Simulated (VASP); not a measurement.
# SnAs (Fm-3m) in VASP: single point with r2SCAN

Aim: the single point of SnAs with r2SCAN.

All numbers are computed with VASP 6.6.1; they aren't measurements. Logs are shortened: lines on timing, memory, paths and dates and some standing lists are left out, and cuts for length are marked.

### Step 1. The cell of the first run

The structure is cubic, space group Fm-3m (No. 225). The conventional cell has a = 5.681 Å, b = 5.681 Å, c = 5.681 Å, α = 90.00°, β = 90.00°, γ = 90.00°. Within 3.7 Å of Sn (site symmetry m-3m) lie 6 As at 2.84 Å. Within 3.7 Å of As (site symmetry m-3m) lie 6 Sn at 2.84 Å.

### Step 2. Single point, r2SCAN

POSCAR reads:

```
SnAs
1.0
    0.0000000000      2.8405000000      2.8405000000
    2.8405000000      0.0000000000      2.8405000000
    2.8405000000      2.8405000000      0.0000000000
Sn As
1 1
Direct
    0.0000000000      0.0000000000      0.0000000000
    0.5000000000      0.5000000000      0.5000000000
```

INCAR.step1 reads:

```
SYSTEM = SnAs
ALGO     = Normal         ! electronic algorithm
EDIFF    = 1E-4           ! SCF threshold, eV
ENCUT    = 520            ! plane-wave cutoff, eV
GGA      = PE             ! functional
ISMEAR   = 0              ! smearing method
LASPH    = .True.         ! aspherical terms in the spheres
LCHARG   = .False.        ! write CHGCAR
LREAL    = .False.        ! projectors in reciprocal space
LWAVE    = .True.         ! write WAVECAR
NBANDS   = 16             ! bands
NELM     = 100            ! most SCF steps
PREC     = Accurate       ! precision mode
SIGMA    = 0.05           ! smearing width, eV
```

INCAR.step2 reads:

```
SYSTEM = SnAs
ALGO     = Normal         ! electronic algorithm
EDIFF    = 1E-6           ! SCF threshold, eV
ENCUT    = 520            ! plane-wave cutoff, eV
ISIF     = 2              ! what is computed and relaxed
ISMEAR   = 0              ! smearing method
ISTART   = 1            
LASPH    = .True.         ! aspherical terms in the spheres
LCHARG   = .True.         ! write CHGCAR
LELF     = .True.         ! ELF
LMIXTAU  = .True.       
LREAL    = .False.        ! projectors in reciprocal space
LVHAR    = .True.       
LWAVE    = .False.        ! write WAVECAR
METAGGA  = R2SCAN         ! meta-GGA
NBANDS   = 16             ! bands
NELM     = 100            ! most SCF steps
PREC     = Accurate       ! precision mode
SIGMA    = 0.05           ! smearing width, eV
```

KPOINTS reads:

```
k-points
0
Gamma
  10 10 10
  0 0 0
```

Potentials or basis: VASP PAW PBE potentials, release 64 (Sn_d, As).

Started as:

```console
> cat potpaw_PBE.64/Sn_d/POTCAR potpaw_PBE.64/As/POTCAR > POTCAR
> cp INCAR.step1 INCAR
> mpirun -np 1 vasp_std > vasp.out
> cp INCAR.step2 INCAR
> mpirun -np 1 vasp_std > vasp.out
```

OUTCAR:

```text
SYSTEM = SnAs
   EDIFF = 1E-6
   ENCUT = 520
   ISIF = 2
   ISMEAR = 0
   ISTART = 1
   LASPH = .True.
   LREAL = .False.
   METAGGA = R2SCAN
   NELM = 100
   PREC = Accurate

 ion  position               nearest neighbor table
   1  0.000  0.000  0.000-   2 2.84   2 2.84   2 2.84   2 2.84   2 2.84   2 2.84
   2  0.500  0.500  0.500-   1 2.84   1 2.84   1 2.84   1 2.84   1 2.84   1 2.84

  LATTYP: Found a face centered cubic cell.
 ALAT       =     5.6810000000

  Lattice vectors:

 A1 = (   0.0000000000,   2.8405000000,   2.8405000000)
 A2 = (   2.8405000000,   0.0000000000,   2.8405000000)
 A3 = (   2.8405000000,   2.8405000000,   0.0000000000)

Analysis of symmetry for initial positions (statically):
=====================================================================
 Subroutine PRICEL returns:
 Original cell was already a primitive cell.

 Routine SETGRP: Setting up the symmetry group for a
 face centered cubic supercell.

 Subroutine GETGRP returns: Found 48 space group operations
 (whereof 48 operations were pure point group operations)
 out of a pool of 48 trial point group operations.

The static configuration has the point symmetry O_h .

Analysis of symmetry for dynamics (positions and initial velocities):
=====================================================================
 Subroutine PRICEL returns:
 Original cell was already a primitive cell.

 Routine SETGRP: Setting up the symmetry group for a
 face centered cubic supercell.

 Subroutine GETGRP returns: Found 48 space group operations
 (whereof 48 operations were pure point group operations)
 out of a pool of 48 trial point group operations.

The dynamic configuration has the point symmetry O_h .

 Subroutine INISYM returns: Found 48 space group operations
 (whereof 48 operations are pure point group operations),
 and found     1 'primitive' translations

----------------------------------------------------------------------------------------

                                     Primitive cell

  volume of cell :      45.8368

  direct lattice vectors                    reciprocal lattice vectors
     0.000000000  2.840500000  2.840500000    -0.176025348  0.176025348  0.176025348
     2.840500000  0.000000000  2.840500000     0.176025348 -0.176025348  0.176025348
     2.840500000  2.840500000  0.000000000     0.176025348  0.176025348 -0.176025348

  length of vectors
     4.017073624  4.017073624  4.017073624     0.304884846  0.304884846  0.304884846

  position of ions in fractional coordinates (direct lattice)
     0.000000000  0.000000000  0.000000000
     0.500000000  0.500000000  0.500000000

  ion indices of the primitive-cell ions
   primitive index   ion index
                 1           1
                 2           2

----------------------------------------------------------------------------------------

 KPOINTS: k-points

Automatic generation of k-mesh.
 Grid dimensions read from file:
 generate k-points for:   10   10   10

 Generating k-lattice:

  Cartesian coordinates                     Fractional coordinates (reciprocal lattice)
    -0.017602535  0.017602535  0.017602535     0.100000000  0.000000000  0.000000000
     0.017602535 -0.017602535  0.017602535     0.000000000  0.100000000  0.000000000
     0.017602535  0.017602535 -0.017602535     0.000000000  0.000000000  0.100000000

  Length of vectors
     0.030488485  0.030488485  0.030488485

  Shift w.r.t. Gamma in fractional coordinates (k-lattice)
     0.000000000  0.000000000  0.000000000

 Subroutine IBZKPT returns following result:
 ===========================================

 Found     47 irreducible k-points:

 Following reciprocal coordinates:
            Coordinates               Weight
  0.000000  0.000000  0.000000      1.000000
  0.100000  0.000000  0.000000      8.000000
  0.200000  0.000000  0.000000      8.000000
  0.300000  0.000000  0.000000      8.000000
  0.400000  0.000000  0.000000      8.000000
  0.500000  0.000000  0.000000      4.000000
[... 16 lines left out ...]
  0.300000  0.300000  0.000000      6.000000
  0.400000  0.300000  0.000000     24.000000
 [... further k-points ...]
   k-points           NKPTS =     47   k-points in BZ     NKDIM =     47   number of bands    NBANDS=     16
   number of dos      NEDOS =    301   number of ions     NIONS =      2
   total plane-waves  NPLWV =  27000
   dimension x,y,z NGX =    30 NGY =   30 NGZ =   30
   dimension x,y,z NGXF=    60 NGYF=   60 NGZF=   60
   ions per type =               1   1
   NGX,Y,Z   is equivalent  to a cutoff of  12.42, 12.42, 12.42 a.u.
   NGXF,Y,Z  is equivalent  to a cutoff of  24.83, 24.83, 24.83 a.u.
 SYSTEM =  SnAs
   PREC   = accura    normal or accurate (medium, high low for compatibility)
   ISTART =      1    job   : 0-new  1-cont  2-samecut
   ICHARG =      0    charge: 1-file 2-atom 10-const
   ISPIN  =      1    spin polarized calculation?
   LNONCOLLINEAR =      F non collinear calculations
   LSORBIT =      F    spin-orbit coupling
   LASPH  =      T    aspherical Exc in radial PAW
   ENCUT  =  520.0 eV  38.22 Ry    6.18 a.u.   7.47  7.47  7.47*2*pi/ulx,y,z
   NELM   =    100;   NELMIN=  2; NELMDL=  0     # of ELM steps
   EDIFF  = 0.1E-05   stopping-criterion for ELM
   LREAL  =      F    real-space projection
   EDIFFG = 0.1E-04   stopping-criterion for IOM
   NSW    =      0    number of steps for IOM
   IBRION =     -1    ionic relax: 0-MD 1-quasi-New 2-CG
   NFREE  =      0    steps in history (QN), initial steepest desc. (CG)
   ISIF   =      2    stress and relaxation
   ISYM   =      2    0-nonsym 1-usesym 2-fastsym
   POTIM  = 0.5000    time-step for ionic-motion
   TEBEG  =    0.0;   TEEND  =   0.0 temperature during run
   PSTRESS=    0.0 pullay stress
   NELECT =      19.0000    total number of electrons
   NUPDOWN=      -1.0000    fix difference up-down
   EMIN   =  10.00;   EMAX   =-10.00  energy-range for DOS
   EFERMI =   0.00;   METHOD = LEGACY
   ISMEAR =     0;   SIGMA  =   0.05  broadening in eV -4-tet -1-fermi 0-gaus
   EFERMI_NEDOS =   21; number of points for ismear=-14 and -15
   IALGO  =     38    algorithm
   IMIX   =      4    mixing-type and parameters
     AMIX     =   0.40;   BMIX     =  1.00
     AMIX_MAG =   1.60;   BMIX_MAG =  1.00
  volume/ion in A,a.u.               =      22.92       154.66
  Fermi-wavevector in a.u.,A,eV,Ry     =   1.220641  2.306677 20.272193  1.489964
  Thomas-Fermi vector in A             =   2.355851
   LORBIT       =      0    0 simple, 1 ext, 2 COOP (PROOUT), +10 PAW based schemes
   METAGGA = R2SCAN    functional components
   LHFCALC =     F    Hartree Fock is set to
   AEXX    =    0.0000 exact exchange contribution
   IVDW    =     0    specifies the selected vdW correction
   LEPSILON=     F    determine dielectric tensor
   LRPA    =     F    only Hartree local field effects (RPA)
 non-spin polarized calculation
 Gauss-broadening in eV      SIGMA  =   0.05
  energy-cutoff  :      520.00
  volume of cell :       45.84
 maximum number of plane-waves:      1258
 NGX is ok and might be reduce to    30
   NGX = 15   NGY = 15   NGZ = 15

 number of electron      18.9999997 magnetization

 Free energy of the ion-electron system (eV)
  ---------------------------------------------------
  ext. energy  EPLUGINS =         0.00000000
  ---------------------------------------------------
  free energy    TOTEN  =       -39.53193230 eV

  energy without entropy =      -39.53052774  energy(sigma->0) =      -39.53123002

 E-fermi :   7.4386     XC(G=0): -11.0829

 val. band max:        7.3617584106   @ k =  -0.3000   0.5000   0.2000
 cond. band min:       7.4461974432   @ k =   0.4000   0.2000   0.1000
 fundamental gap:      0.0844390326
 Fermi energy:         7.4385987191

 k-point     1 :       0.0000    0.0000    0.0000
  band No.  band energies     occupation
      1     -15.0877      2.00000
      2     -15.0877      2.00000
      3     -15.0676      2.00000
      4     -15.0676      2.00000
      5     -15.0676      2.00000
      6      -6.7265      2.00000
[... 8 lines left out ...]
     15      13.6479      0.00000
     16      13.6479      0.00000

 k-point     2 :       0.1000    0.0000    0.0000
  band No.  band energies     occupation
      1     -15.0890      2.00000
      2     -15.0890      2.00000
      3     -15.0672      2.00000
      4     -15.0657      2.00000
      5     -15.0657      2.00000
      6      -6.5981      2.00000
[... 8 lines left out ...]
     15      13.9621      0.00000
     16      13.9621      0.00000

 k-point     3 :       0.2000    0.0000    0.0000
  band No.  band energies     occupation
      1     -15.0930      2.00000
      2     -15.0930      2.00000
      3     -15.0663      2.00000
      4     -15.0599      2.00000
      5     -15.0599      2.00000
      6      -6.2197      2.00000
[... 8 lines left out ...]
     15      14.7331      0.00000
     16      14.7331      0.00000

 k-point     4 :       0.3000    0.0000    0.0000
  band No.  band energies     occupation
      1     -15.0987      2.00000
      2     -15.0986      2.00000
      3     -15.0652      2.00000
      4     -15.0520      2.00000
      5     -15.0520      2.00000
      6      -5.6202      2.00000
[... 8 lines left out ...]
     15      15.9327      0.00000
     16      15.9327      0.00000
[... 324 lines left out ...]
 k-point    22 :      -0.2000    0.2000    0.0000
  band No.  band energies     occupation
      1     -15.1001      2.00000
      2     -15.0991      2.00000
      3     -15.0630      2.00000
      4     -15.0540      2.00000
      5     -15.0497      2.00000
      6      -5.4171      2.00000
[... 8 lines left out ...]
     15      15.3389      0.00000
     16      18.5157      0.00000

 k-point    23 :       0.3000    0.3000    0.0000
  band No.  band energies     occupation
      1     -15.1255      2.00000
      2     -15.0773      2.00000
      3     -15.0771      2.00000
      4     -15.0437      2.00000
      5     -15.0437      2.00000
      6      -5.2478      2.00000
[... 8 lines left out ...]
     15      17.8589      0.00000
     16      18.9273      0.00000

 k-point    24 :       0.4000    0.3000    0.0000
  band No.  band energies     occupation
      1     -15.1329      2.00000
      2     -15.0777      2.00000
      3     -15.0770      2.00000
      4     -15.0396      2.00000
      5     -15.0383      2.00000
      6      -4.7188      2.00000
[... 8 lines left out ...]
     15      19.0464      0.00000
     16      19.8683      0.00000

 [... further k-points ...]

------------------------ aborting loop because EDIFF is reached ----------------------------------------

  FORCE on cell =-STRESS in cart. coord.  units (eV):
  Direction    XX          YY          ZZ          XY          YZ          ZX
  --------------------------------------------------------------------------------------
  -------------------------------------------------------------------------------------
  Total        0.8400879      0.8400879      0.8400879      0.0000000     -0.0000000      0.0000000
  in kB       29.3643871     29.3643871     29.3643871      0.0000000     -0.0000000      0.0000000
  external PRESSURE =      29.3643871 kB  Pullay stress =       0.0000000 kB

 VOLUME and BASIS-vectors are now :
 -----------------------------------------------------------------------------
  energy-cutoff  :      520.00
  volume of cell :       45.84
      direct lattice vectors                 reciprocal lattice vectors
     0.000000000  2.840500000  2.840500000    -0.176025348  0.176025348  0.176025348
     2.840500000  0.000000000  2.840500000     0.176025348 -0.176025348  0.176025348
     2.840500000  2.840500000  0.000000000     0.176025348  0.176025348 -0.176025348

 POSITION                                       TOTAL-FORCE (eV/Angst)
 -----------------------------------------------------------------------------------
      0.00000      0.00000      0.00000         0.000000      0.000000     -0.000000
      2.84050      2.84050      2.84050        -0.000000     -0.000000      0.000000
 -----------------------------------------------------------------------------------
    total drift:                               -0.000000      0.000000      0.000000

  FREE ENERGIE OF THE ION-ELECTRON SYSTEM (eV)
  ---------------------------------------------------
  free  energy   TOTEN  =       -39.5319322961 eV

  energy  without entropy=      -39.5305277362  energy(sigma->0) =      -39.53123002
```

Run time: 3.2 min. Hardware: 1 thread of AMD EPYC 7R13 (Zen 3), shared host; peak memory 0.16 GiB.

What came out:

| Property | Result |
| --- | --- |
| Free energy | -39.5319 eV |
| Pressure | 2.9 GPa |

Caveat: the PAW data sets were made with another functional, which shifts forces and pressure a little; spin-orbit coupling is left out, which moves the levels of the heavy elements.
